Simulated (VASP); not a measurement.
# LaB6 (Pm-3m) in VASP: notebook

Aim: see how the results for LaB6 move with the level of theory and the settings. Levels: PBE, r2SCAN. Tasks: electric field gradients.

All numbers are computed with VASP 6.6.1; they aren't measurements. Logs are shortened: lines on timing, memory, paths and dates and some standing lists are left out, and cuts for length are marked.

### Step 1. The cell of the first run

The structure is cubic, space group Pm-3m (No. 221). The conventional cell has a = 4.157 Å, b = 4.157 Å, c = 4.157 Å, α = 90.00°, β = 90.00°, γ = 90.00°. La (site symmetry m-3m) has 24 B at 3.05 Å and 6 La at 4.16 Å within 4.2 Å. Within 2.2 Å of B (site symmetry 4mm) lie 5 B at 1.66 to 1.77 Å.

### Step 2. Electric field gradients, PBE

Contents of INCAR:

```
PREC = Accurate
ENCUT = 520
EDIFF = 1E-8
ISMEAR = -1
SIGMA = 0.15
LREAL = False
LASPH = True
NELM = 60
ALGO = Normal
ISIF = 2
LWAVE = False
LCHARG = False
GGA = PE
LEFG = True
NBANDS = 24
```

Contents of KPOINTS:

```
Automatic mesh
0
Gamma
  9 9 9
```

Contents of POSCAR:

```
LaB6
1.0
    4.1570000000      0.0000000000      0.0000000000
    0.0000000000      4.1570000000      0.0000000000
    0.0000000000      0.0000000000      4.1570000000
La B
1 6
Direct
    0.0000000000      0.0000000000      0.0000000000
    0.1996218204      0.5000000000      0.5000000000
    0.5000000000      0.1996218204      0.5000000000
    0.8003781796      0.5000000000      0.5000000000
    0.5000000000      0.8003781796      0.5000000000
    0.5000000000      0.5000000000      0.1996218204
    0.5000000000      0.5000000000      0.8003781796
```

Potentials or basis: VASP PAW PBE potentials, release 64 (La, B).

The run is started by

```console
cat potpaw_PBE.64/La/POTCAR potpaw_PBE.64/B/POTCAR > POTCAR
mpirun -np 1 vasp_std > vasp.out
```

OUTCAR:

```text
PREC = Accurate
   ENCUT = 520
   EDIFF = 1E-8
   ISMEAR = -1
   LREAL = False
   LASPH = True
   NELM = 60
   ISIF = 2
   GGA = PE

 ion  position               nearest neighbor table
   1  0.000  0.000  0.000-
   2  0.200  0.500  0.500-   4 1.66   3 1.77   5 1.77   6 1.77   7 1.77
   3  0.500  0.200  0.500-   5 1.66   4 1.77   2 1.77   6 1.77   7 1.77
   4  0.800  0.500  0.500-   2 1.66   3 1.77   5 1.77   6 1.77   7 1.77
   5  0.500  0.800  0.500-   3 1.66   2 1.77   4 1.77   6 1.77   7 1.77
   6  0.500  0.500  0.200-   7 1.66   3 1.77   4 1.77   5 1.77   2 1.77
   7  0.500  0.500  0.800-   6 1.66   3 1.77   4 1.77   5 1.77   2 1.77

  LATTYP: Found a simple cubic cell.
 ALAT       =     4.1570000000

  Lattice vectors:

 A1 = (   4.1570000000,   0.0000000000,   0.0000000000)
 A2 = (   0.0000000000,   4.1570000000,   0.0000000000)
 A3 = (   0.0000000000,   0.0000000000,   4.1570000000)

Analysis of symmetry for initial positions (statically):
=====================================================================
 Subroutine PRICEL returns:
 Original cell was already a primitive cell.

 Routine SETGRP: Setting up the symmetry group for a
 simple cubic supercell.

 Subroutine GETGRP returns: Found 48 space group operations
 (whereof 48 operations were pure point group operations)
 out of a pool of 48 trial point group operations.

The static configuration has the point symmetry O_h .

Analysis of symmetry for dynamics (positions and initial velocities):
=====================================================================
 Subroutine PRICEL returns:
 Original cell was already a primitive cell.

 Routine SETGRP: Setting up the symmetry group for a
 simple cubic supercell.

 Subroutine GETGRP returns: Found 48 space group operations
 (whereof 48 operations were pure point group operations)
 out of a pool of 48 trial point group operations.

The dynamic configuration has the point symmetry O_h .

 Subroutine INISYM returns: Found 48 space group operations
 (whereof 48 operations are pure point group operations),
 and found     1 'primitive' translations

----------------------------------------------------------------------------------------

                                     Primitive cell

  volume of cell :      71.8357

  direct lattice vectors                    reciprocal lattice vectors
     4.157000000  0.000000000  0.000000000     0.240558095  0.000000000  0.000000000
     0.000000000  4.157000000  0.000000000     0.000000000  0.240558095  0.000000000
     0.000000000  0.000000000  4.157000000     0.000000000  0.000000000  0.240558095

  length of vectors
     4.157000000  4.157000000  4.157000000     0.240558095  0.240558095  0.240558095

  position of ions in fractional coordinates (direct lattice)
     0.000000000  0.000000000  0.000000000
     0.199621820  0.500000000  0.500000000
     0.500000000  0.199621820  0.500000000
     0.800378180  0.500000000  0.500000000
     0.500000000  0.800378180  0.500000000
     0.500000000  0.500000000  0.199621820
     0.500000000  0.500000000  0.800378180

  ion indices of the primitive-cell ions
   primitive index   ion index
                 1           1
                 2           2
                 3           3
                 4           4
                 5           5
                 6           6
                 7           7

----------------------------------------------------------------------------------------

 KPOINTS: Automatic mesh

Automatic generation of k-mesh.
 Grid dimensions read from file:
 generate k-points for:    9    9    9

 Generating k-lattice:

  Cartesian coordinates                     Fractional coordinates (reciprocal lattice)
     0.026728677  0.000000000  0.000000000     0.111111111  0.000000000  0.000000000
     0.000000000  0.026728677  0.000000000     0.000000000  0.111111111  0.000000000
     0.000000000  0.000000000  0.026728677     0.000000000  0.000000000  0.111111111

  Length of vectors
     0.026728677  0.026728677  0.026728677

  Shift w.r.t. Gamma in fractional coordinates (k-lattice)
     0.000000000  0.000000000  0.000000000

 Subroutine IBZKPT returns following result:
 ===========================================

 Found     35 irreducible k-points:

 Following reciprocal coordinates:
            Coordinates               Weight
  0.000000  0.000000  0.000000      1.000000
  0.111111  0.000000  0.000000      6.000000
  0.222222  0.000000  0.000000      6.000000
  0.333333  0.000000  0.000000      6.000000
  0.444444  0.000000  0.000000      6.000000
  0.111111  0.111111  0.000000     12.000000
[... 16 lines left out ...]
  0.333333  0.333333  0.111111     24.000000
  0.444444  0.333333  0.111111     48.000000
 [... further k-points ...]
   k-points           NKPTS =     35   k-points in BZ     NKDIM =     35   number of bands    NBANDS=     24
   number of dos      NEDOS =    301   number of ions     NIONS =      7
   total plane-waves  NPLWV =  32768
   dimension x,y,z NGX =    32 NGY =   32 NGZ =   32
   dimension x,y,z NGXF=    64 NGYF=   64 NGZF=   64
   ions per type =               1   6
   NGX,Y,Z   is equivalent  to a cutoff of  12.80, 12.80, 12.80 a.u.
   NGXF,Y,Z  is equivalent  to a cutoff of  25.59, 25.59, 25.59 a.u.
 SYSTEM =  unknown system
   PREC   = accura    normal or accurate (medium, high low for compatibility)
   ISTART =      0    job   : 0-new  1-cont  2-samecut
   ICHARG =      2    charge: 1-file 2-atom 10-const
   ISPIN  =      1    spin polarized calculation?
   LNONCOLLINEAR =      F non collinear calculations
   LSORBIT =      F    spin-orbit coupling
   LASPH  =      T    aspherical Exc in radial PAW
   ENCUT  =  520.0 eV  38.22 Ry    6.18 a.u.   7.73  7.73  7.73*2*pi/ulx,y,z
   NELM   =     60;   NELMIN=  2; NELMDL= -5     # of ELM steps
   EDIFF  = 0.1E-07   stopping-criterion for ELM
   LREAL  =      F    real-space projection
   EDIFFG = 0.1E-06   stopping-criterion for IOM
   NSW    =      0    number of steps for IOM
   IBRION =     -1    ionic relax: 0-MD 1-quasi-New 2-CG
   NFREE  =      0    steps in history (QN), initial steepest desc. (CG)
   ISIF   =      2    stress and relaxation
   ISYM   =      2    0-nonsym 1-usesym 2-fastsym
   POTIM  = 0.5000    time-step for ionic-motion
   TEBEG  =    0.0;   TEEND  =   0.0 temperature during run
   PSTRESS=    0.0 pullay stress
   NELECT =      29.0000    total number of electrons
   NUPDOWN=      -1.0000    fix difference up-down
   EMIN   =  10.00;   EMAX   =-10.00  energy-range for DOS
   EFERMI =   0.00;   METHOD = LEGACY
   ISMEAR =    -1;   SIGMA  =   0.15  broadening in eV -4-tet -1-fermi 0-gaus
   EFERMI_NEDOS =   21; number of points for ismear=-14 and -15
   IALGO  =     38    algorithm
   IMIX   =      4    mixing-type and parameters
     AMIX     =   0.40;   BMIX     =  1.00
     AMIX_MAG =   1.60;   BMIX_MAG =  1.00
  volume/ion in A,a.u.               =      10.26        69.25
  Fermi-wavevector in a.u.,A,eV,Ry     =   1.209932  2.286439 19.918037  1.463934
  Thomas-Fermi vector in A             =   2.345494
   LORBIT       =      0    0 simple, 1 ext, 2 COOP (PROOUT), +10 PAW based schemes
   GGA     = PE    functional components
   LHFCALC =     F    Hartree Fock is set to
   AEXX    =    0.0000 exact exchange contribution
   IVDW    =     0    specifies the selected vdW correction
   LEPSILON=     F    determine dielectric tensor
   LRPA    =     F    only Hartree local field effects (RPA)
 non-spin polarized calculation
  energy-cutoff  :      520.00
  volume of cell :       71.84
 maximum number of plane-waves:      1959
 NGX is ok and might be reduce to    32
   NGX = 15   NGY = 15   NGZ = 15

 number of electron      29.0000003 magnetization

 Free energy of the ion-electron system (eV)
  ---------------------------------------------------
  ext. energy  EPLUGINS =         0.00000000
  ---------------------------------------------------
  free energy    TOTEN  =       -49.07958749 eV

  energy without entropy =      -49.01125126  energy(sigma->0) =      -49.04541938

 E-fermi :   8.5533     XC(G=0): -11.2516

 val. band max:        8.4692306373   @ k =   0.2222   0.2222   0.0000
 cond. band min:       8.5754731272   @ k =   0.1111   0.1111   0.0000
 fundamental gap:      0.1062424898
 Fermi energy:         8.5533279131

 k-point     1 :       0.0000    0.0000    0.0000
  band No.  band energies     occupation
      1     -24.5067      2.00000
      2      -8.2361      2.00000
      3      -8.2361      2.00000
      4      -8.2361      2.00000
      5      -6.9506      2.00000
      6       0.6643      2.00000
[... 16 lines left out ...]
     23      10.5710      0.00000
     24      11.6995      0.00000

 k-point     2 :       0.1111    0.0000    0.0000
  band No.  band energies     occupation
      1     -24.5039      2.00000
      2      -8.3643      2.00000
      3      -8.2268      2.00000
      4      -8.2268      2.00000
      5      -6.8146      2.00000
      6      -0.0430      2.00000
[... 16 lines left out ...]
     23      10.6659      0.00000
     24      11.6837      0.00000

 k-point     3 :       0.2222    0.0000    0.0000
  band No.  band energies     occupation
      1     -24.4967      2.00000
      2      -8.6227      2.00000
      3      -8.2030      2.00000
      4      -8.2030      2.00000
      5      -6.5255      2.00000
      6      -0.9185      2.00000
[... 16 lines left out ...]
     23      10.9815      0.00000
     24      11.3012      0.00000
[... 514 lines left out ...]
 k-point    23 :       0.3333    0.3333    0.1111
  band No.  band energies     occupation
      1     -24.4683      2.00000
      2      -8.6757      2.00000
      3      -8.5433      2.00000
      4      -8.1822      2.00000
      5      -6.2525      2.00000
      6      -1.0848      2.00000
[... 16 lines left out ...]
     23      11.2031      0.00000
     24      11.7749      0.00000

 k-point    24 :       0.4444    0.3333    0.1111
  band No.  band energies     occupation
      1     -24.4631      2.00000
      2      -8.7257      2.00000
      3      -8.5355      2.00000
      4      -8.1637      2.00000
      5      -6.2796      2.00000
      6      -1.1649      2.00000
[... 16 lines left out ...]
     23      11.3781      0.00000
     24      11.9564      0.00000

 [... further k-points ...]
[... 5 lines left out ...]
  --------------------------------------------------------------------------------------
  -------------------------------------------------------------------------------------
  Total       -0.1256564     -0.1256564     -0.1256564      0.0000000      0.0000000     -0.0000000
  in kB       -2.8025619     -2.8025619     -2.8025619      0.0000000      0.0000000     -0.0000000
  external PRESSURE =      -2.8025619 kB  Pullay stress =       0.0000000 kB

 VOLUME and BASIS-vectors are now :
 -----------------------------------------------------------------------------
  energy-cutoff  :      520.00
  volume of cell :       71.84
      direct lattice vectors                 reciprocal lattice vectors
     4.157000000  0.000000000  0.000000000     0.240558095  0.000000000  0.000000000
     0.000000000  4.157000000  0.000000000     0.000000000  0.240558095  0.000000000
     0.000000000  0.000000000  4.157000000     0.000000000  0.000000000  0.240558095

 POSITION                                       TOTAL-FORCE (eV/Angst)
 -----------------------------------------------------------------------------------
      0.00000      0.00000      0.00000         0.000000     -0.000000      0.000000
      0.82983      2.07850      2.07850         0.044521     -0.000000     -0.000000
      2.07850      0.82983      2.07850         0.000000      0.044521     -0.000000
      3.32717      2.07850      2.07850        -0.044521     -0.000000      0.000000
      2.07850      3.32717      2.07850        -0.000000     -0.044521      0.000000
      2.07850      2.07850      0.82983         0.000000     -0.000000      0.044521
      2.07850      2.07850      3.32717        -0.000000     -0.000000     -0.044521
 -----------------------------------------------------------------------------------
    total drift:                                0.000000     -0.000000     -0.000000

  FREE ENERGIE OF THE ION-ELECTRON SYSTEM (eV)
  ---------------------------------------------------
  free  energy   TOTEN  =       -49.0795874942 eV

  energy  without entropy=      -49.0112512578  energy(sigma->0) =      -49.04541938

 Electric field gradients (V/A^2)
---------------------------------------------------------------------
 ion       V_xx      V_yy      V_zz      V_xy      V_xz      V_yz
---------------------------------------------------------------------
   1      -0.000    -0.000     0.000     0.000    -0.000    -0.000
   2     -12.980     6.490     6.490     0.000    -0.000     0.000
   3       6.490   -12.980     6.490    -0.000     0.000    -0.000
   4     -12.980     6.490     6.490     0.000     0.000     0.000
   5       6.490   -12.980     6.490     0.000     0.000     0.000
   6       6.490     6.490   -12.980     0.000    -0.000    -0.000
   7       6.490     6.490   -12.980     0.000     0.000     0.000
---------------------------------------------------------------------

 Electric field gradients after diagonalization (V/A^2)
 (convention: |V_zz| > |V_xx| > |V_yy|)
----------------------------------------------------------------------
 ion       V_xx      V_yy      V_zz     asymmetry (V_yy - V_xx)/ V_zz
----------------------------------------------------------------------
   1       0.000    -0.000    -0.000       0.824
   2       6.490     6.490   -12.980       0.000
   3       6.490     6.490   -12.980       0.000
   4       6.490     6.490   -12.980       0.000
   5       6.490     6.490   -12.980       0.000
   6       6.490     6.490   -12.980       0.000
   7       6.490     6.490   -12.980       0.000
----------------------------------------------------------------------

           NMR quadrupolar parameters

 Cq : quadrupolar parameter    Cq=e*Q*V_zz/h
 eta: asymmetry parameters     (V_yy - V_xx)/ V_zz
 Q  : nuclear electric quadrupole moment in mb (millibarn)
----------------------------------------------------------------------
 ion       Cq(MHz)       eta       Q (mb)
----------------------------------------------------------------------
   1      -0.000       0.824       1.000
   2      -0.031       0.000       1.000
   3      -0.031       0.000       1.000
   4      -0.031       0.000       1.000
   5      -0.031       0.000       1.000
   6      -0.031       0.000       1.000
   7      -0.031       0.000       1.000
----------------------------------------------------------------------
```

Run time: 2.3 min. Hardware: 1 thread of AMD EPYC, shared host; peak memory 0.18 GiB.

Results:

```
Free energy                             : -49.0796 eV
Pressure                                : -0.3 GPa
Largest force                           : 0.045 eV/Å
Band gap on the k mesh                  : zero (an odd number of electrons rules out a gap without spin polarisation)
Largest electric field gradient by atom : La +0.0; B -13.0 V/Å²
```

Forces on the atoms (eV/Å):
```
La   0.000  0.000  0.000
B    0.045  0.000  0.000
B    0.000  0.045  0.000
B   -0.045  0.000  0.000
B    0.000 -0.045  0.000
B    0.000  0.000  0.045
B    0.000  0.000 -0.045
```

Levels at points of the mesh, in eV from the Fermi level:
| k point | band 10 | band 11 | band 12 | band 13 | band 14 | band 15 | band 16 | band 17 | band 18 | band 19 |
| --- | --- | --- | --- | --- | --- | --- | --- | --- | --- | --- |
| (0.00, 0.00, 0.00) | -6.96 | -6.96 | -1.85 | -1.85 | -1.85 | 0.22 | 0.22 | 0.22 | 1.51 | 1.51 |

Electric field gradients, principal values (V/Å²):
```csv
atom,least,middle,greatest (by size)
1 La,0.000,0.000,0.000
2 B,6.490,6.490,-12.980
3 B,6.490,6.490,-12.980
4 B,6.490,6.490,-12.980
5 B,6.490,6.490,-12.980
6 B,6.490,6.490,-12.980
7 B,6.490,6.490,-12.980
```

Caveat: without QUAD_EFG the Cq values of the log hold for a quadrupole moment of 1 mb, not for the nuclei; spin-orbit coupling is left out, which moves the levels of the heavy elements.

(Part 1 of 2 ends here.)
